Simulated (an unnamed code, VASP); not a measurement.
# Cross-check of Li2O between VASP and the unnamed code, part 3 of 3

One calculation is typed for both programs; each brings its own data sets. How far apart do they land? Of the first pair: The cell is taken from a series of runs on this material, whose earlier steps may have relaxed, scaled, displaced or heated it; both programs get it as it stands.

VASP 6.6.1 and the unnamed code.

So far: unnamed code: relaxation of cell and atoms, LDA, pair 1; VASP: relaxation of cell and atoms, LDA, pair 1; Comparison; the unnamed code: relaxation of cell and atoms, LDA, pair 2; VASP: relaxation of cell and atoms, LDA, pair 2; Differences.

### Step 8. VASP: zone-centre phonons, LDA

Level of this step: LDA; plane waves and PAW (Li_sv, O) (VASP).

Second derivatives magnify differences that forces hide, and they need a tight electronic threshold.

Contents of INCAR:

```
SYSTEM = Li2O
PREC = Accurate
ENCUT = 750
EDIFF = 1E-08
NELM = 120
ISMEAR = 0
SIGMA = 0.01
LREAL = .FALSE.
ALGO = Normal
GGA = CA
NBANDS = 12
LORBIT = 11
LWAVE = .FALSE.
LCHARG = .FALSE.
ISIF = 2
IBRION = 8
LEPSILON = .TRUE.
LASPH = .TRUE.
GGA_COMPAT = .FALSE.
EFERMI = MIDGAP
KPAR = 2
```

Contents of POSCAR:

```
Li2O
1.0
    1.5887941310      0.9172907192      2.5945489587
   -1.5887941310      0.9172907192      2.5945489587
    0.0000000000     -1.8345814385      2.5945489587
Li O
2 1
Direct
    0.2499969163      0.2499969163      0.2499969163
    0.7500030837      0.7500030837      0.7500030837
    0.0000000000      0.0000000000      0.0000000000
```

Contents of KPOINTS:

```
Automatic mesh
0
Gamma
8 8 8
0 0 0
```

The projector-augmented-wave data sets are Li_sv and O (LDA family, release 64).

Started as:

```console
$ mpirun -np 2 vasp_std
```

Numbers of over 12 decimals in the logs are rounded to 6 here.

Log:

```text
[banner, memory and clock lines left out]
running    2 mpi-ranks, on    1 nodes
[...]
[... a notice as in an earlier step ...]

 LDA part: xc-table for (Slater(with rela. corr.)+CA(PZ))
 , standard interpolation
 POSCAR, INCAR and KPOINTS ok, starting setup
[...]
entering main loop
       N       E                     dE             d eps       ncg     rms          rms(c)
DAV:   1     0.509105301273E+02    0.50911E+02   -0.74086E+03  1560   0.139E+03
DAV:   2    -0.116386436384E+02   -0.62549E+02   -0.59475E+02  1860   0.270E+02
DAV:   3    -0.174594979686E+02   -0.58209E+01   -0.57715E+01  2908   0.605E+01
DAV:   4    -0.175086350834E+02   -0.49137E-01   -0.49131E-01  1840   0.741E+00
[...]
DAV:  12    -0.157601832773E+02    0.18813E-06   -0.32042E-06  2148   0.198E-02    0.368E-03
DAV:  13    -0.157601831671E+02    0.11026E-06   -0.11865E-06  1872   0.983E-03    0.946E-04
DAV:  14    -0.157601831643E+02    0.27683E-08   -0.17801E-08  1656   0.135E-03
   1 F= -.15760183E+02 E0= -.15760183E+02  d E =0.000000E+00
[...]
RMM:  14    -0.355762641413E+00    0.48045E-08   -0.58139E-08  7734   0.483E-05    0.622E-07
 first order change of Fermi-energy   0.22780E-03
 force on displaced ion       3 direction 1 :  -6.362  -0.000  -0.000
 Born effective charge ion    3 direction 1 :  -1.773   0.000   0.000
 Linear response progress:
  Degree of freedom:   4/  4
       N       E                     dE             d eps       ncg     rms          rms(c)
RMM:   1    -0.358488568174E+00   -0.35849E+00    0.18558E-01  3283   0.356E+00
RMM:   2    -0.352129649850E+00    0.63589E-02   -0.66784E-03  3008   0.576E-01    0.126E-01
RMM:   3    -0.353730965786E+00   -0.16013E-02   -0.15900E-03  3043   0.243E-01    0.657E-02
RMM:   4    -0.355724752728E+00   -0.19938E-02   -0.63265E-04  3025   0.165E-01    0.161E-02
[...]
RMM:  13    -0.355763075787E+00    0.15707E-07    0.24614E-07  3693   0.684E-05    0.925E-07
RMM:  14    -0.355763075536E+00    0.25132E-09    0.13716E-07  3255   0.512E-05    0.576E-07
RMM:  15    -0.355763067524E+00    0.80117E-08    0.24123E-08  3294   0.443E-05    0.767E-08
 first order change of Fermi-energy   0.88078E-03
 force on displaced ion       3 direction 3 :   0.000   0.000  -6.362
 Born effective charge ion    3 direction 3 :   0.000   0.000  -1.773
 Born effective charges drift removed
 Linear response finished
```

Parts of OUTCAR (step 8):

```text
  Total       -0.0516469     -0.0516469     -0.0520300      0.0000000      0.0000000     -0.0000000
  in kB       -3.6472617     -3.6472617     -3.6743149      0.0000000      0.0000000     -0.0000000
  external PRESSURE =      -3.6562794 kB  Pullay stress =       0.0000000 kB

 POSITION                                       TOTAL-FORCE (eV/Angst)
 -----------------------------------------------------------------------------------
      0.00000     -0.00000      1.94589         0.000000     -0.000000      0.000175
      0.00000     -0.00000      5.83776         0.000000      0.000000     -0.000175
      0.00000      0.00000      0.00000        -0.000000      0.000000      0.000000
 -----------------------------------------------------------------------------------
    total drift:                               -0.000000     -0.000000      0.000000

 MACROSCOPIC STATIC DIELECTRIC TENSOR (including local field effects in DFT)
 ------------------------------------------------------
           2.908760     0.000000     0.000000
          -0.000000     2.908760    -0.000000
           0.000000    -0.000000     2.908771
 ------------------------------------------------------

 MACROSCOPIC STATIC DIELECTRIC TENSOR IONIC CONTRIBUTION
 ------------------------------------------------------
           3.936856     0.000000    -0.000000
           0.000000     3.936856    -0.000000
          -0.000000    -0.000000     3.938592
 ------------------------------------------------------

[... 1 part as in an earlier step ...]

[... 1 further part left out ...]
```

### Step 9. The unnamed code: zone-centre phonons, LDA

The same cell, functional (in two slightly different forms) and mesh now go to the unnamed code, which takes its cutoff from its data sets.

The cell is taken from a series of runs on this material, whose earlier steps may have relaxed, scaled, displaced or heated it; both programs get it as it stands.

Contents of input.yaml:

```yaml
crystal:
  lattice:
    - [1.588794131, 0.9172907192, 2.5945489587]
    - [-1.588794131, 0.9172907192, 2.5945489587]
    - [0.0, -1.8345814385, 2.5945489587]
  atoms:
    - { symbol: Li, position: [0.2499969163, 0.2499969163, 0.2499969163] }
    - { symbol: Li, position: [0.7500030837, 0.7500030837, 0.7500030837] }
    - { symbol: O, position: [0.0, 0.0, 0.0] }
kpoints:
  mp_grid: { grid: [8, 8, 8] }
hamiltonian:
  xc: lda
scf:
  occupations: { method: fixed }
output:
  eigenvalues: true
phonons:
  method: dfpt
  dielectric: true
  rigid_motions: translations
```

Started as:

```console
$ dft run input.yaml --threads 4 --pin off --max-ram 9216MiB --backend cpu --events-out ev --progress --plain --runs-dir out
```

Log:

```text
[...]
Crystal: 3 atoms, lattice volume = 22.688 Å³
Basis set: ecut = 420 eV, 459 PW (Γ), exchange–correlation on 48×48×48 points (8 copies of the dense FFT grid, shifted against one another)
Bands: 10, of which v1, the nominal top of the filled ones, is band 6 counted from 1 (5 counted from 0)
Symmetry: 12 space group operations
[...]
optical modes at Γ + LO–TO along q̂ = [1.0000, 0.0000, 0.0000]:
      ω (cm⁻¹)  modes    IR ((D/Å)²/amu)
[...]
optical modes at Γ + LO–TO along q̂ = [0.0000, 1.0000, 0.0000]:
      ω (cm⁻¹)  modes    IR ((D/Å)²/amu)
[...]
optical modes at Γ + LO–TO along q̂ = [0.0000, 0.0000, 1.0000]:
      ω (cm⁻¹)  modes    IR ((D/Å)²/amu)
        478.78      2            19.5208
        561.28      2             0.0000
        561.29      1             0.0000
        738.01      1             9.7605
[key lines of the parts left out:]
SCF converged after 7 iterations
Free energy (F): -961.921053 eV
Fermi energy:    3.144385 eV
```

The job ended after 4.6 s (4 threads of Intel Xeon Platinum 8488C (Sapphire Rapids), shared host; peak memory 0.42 GiB).

### Step 10. Side by side

What differs besides the data sets and the points named for the pairs above, as far as they apply: fixed occupations in the unnamed code, narrow Gaussian smearing in VASP. Total energies have different zeros and are not compared.

Both answers:

| quantity | unnamed code | VASP | difference |
| --- | --- | --- | --- |
| ε∞ xx | 2.91 | 2.91 | +0.00 % |
| ε∞ yy | 2.91 | 2.91 | +0.00 % |
| ε∞ zz | 2.91 | 2.91 | +0.00 % |
| Born charge of Li1 (mean of the diagonal) (e) | 0.89 | 0.89 | 0.00 |
| Born charge of O3 (mean of the diagonal) (e) | -1.77 | -1.77 | 0.00 |

Zone-centre modes by rising frequency (cm⁻¹; imaginary ones negative):

| program | modes |
| --- | --- |
| unnamed code | 0.0, 0.0, 0.0, 478.8, 478.8, 478.8, 561.3, 561.3, 561.3 |
| VASP | -0.5, -0.5, -0.3, 481.5, 481.7, 481.7, 561.2, 562.5, 562.5 |

The two lists differ in the order or number of single and degenerate modes, so they aren't paired one by one; the r.m.s. figure in the results sets the two lists side by side in order.

### Step 11. Outcome

| Item | Value |
| --- | --- |
| difference in volume (relaxation of cell and atoms, LDA, pair 1) | 0.40 % |
| difference in volume (relaxation of cell and atoms, LDA, pair 2) | 0.41 % |
| r.m.s. difference of the optical zone-centre modes, each program's sorted by frequency (zone-centre phonons, LDA) | 2.1 cm⁻¹ |

In words: The difference in volume is 0.41 % (relaxation of cell and atoms, LDA, pair 2), within the 1.2 % picked in this series as the mark of a large difference, as far as the stopping tolerances let one tell. How closely two codes agree says nothing of how well the functional describes the real material.

[Lines on the potential files, build, host, timing and source positions are cut from VASP's logs without a mark.]

[Logs are printed without paths, hosts, clocks, repeated set-up lines and the standing remarks that a program may print on its own settings, such as how far it seeks lower states.]

[Hosts, paths, dates, database ids (printed as entryN), source tags and the programs' standing remarks are cut or masked in the printed files.]

[VASP runs that did not converge can be left out without a line of their own.]
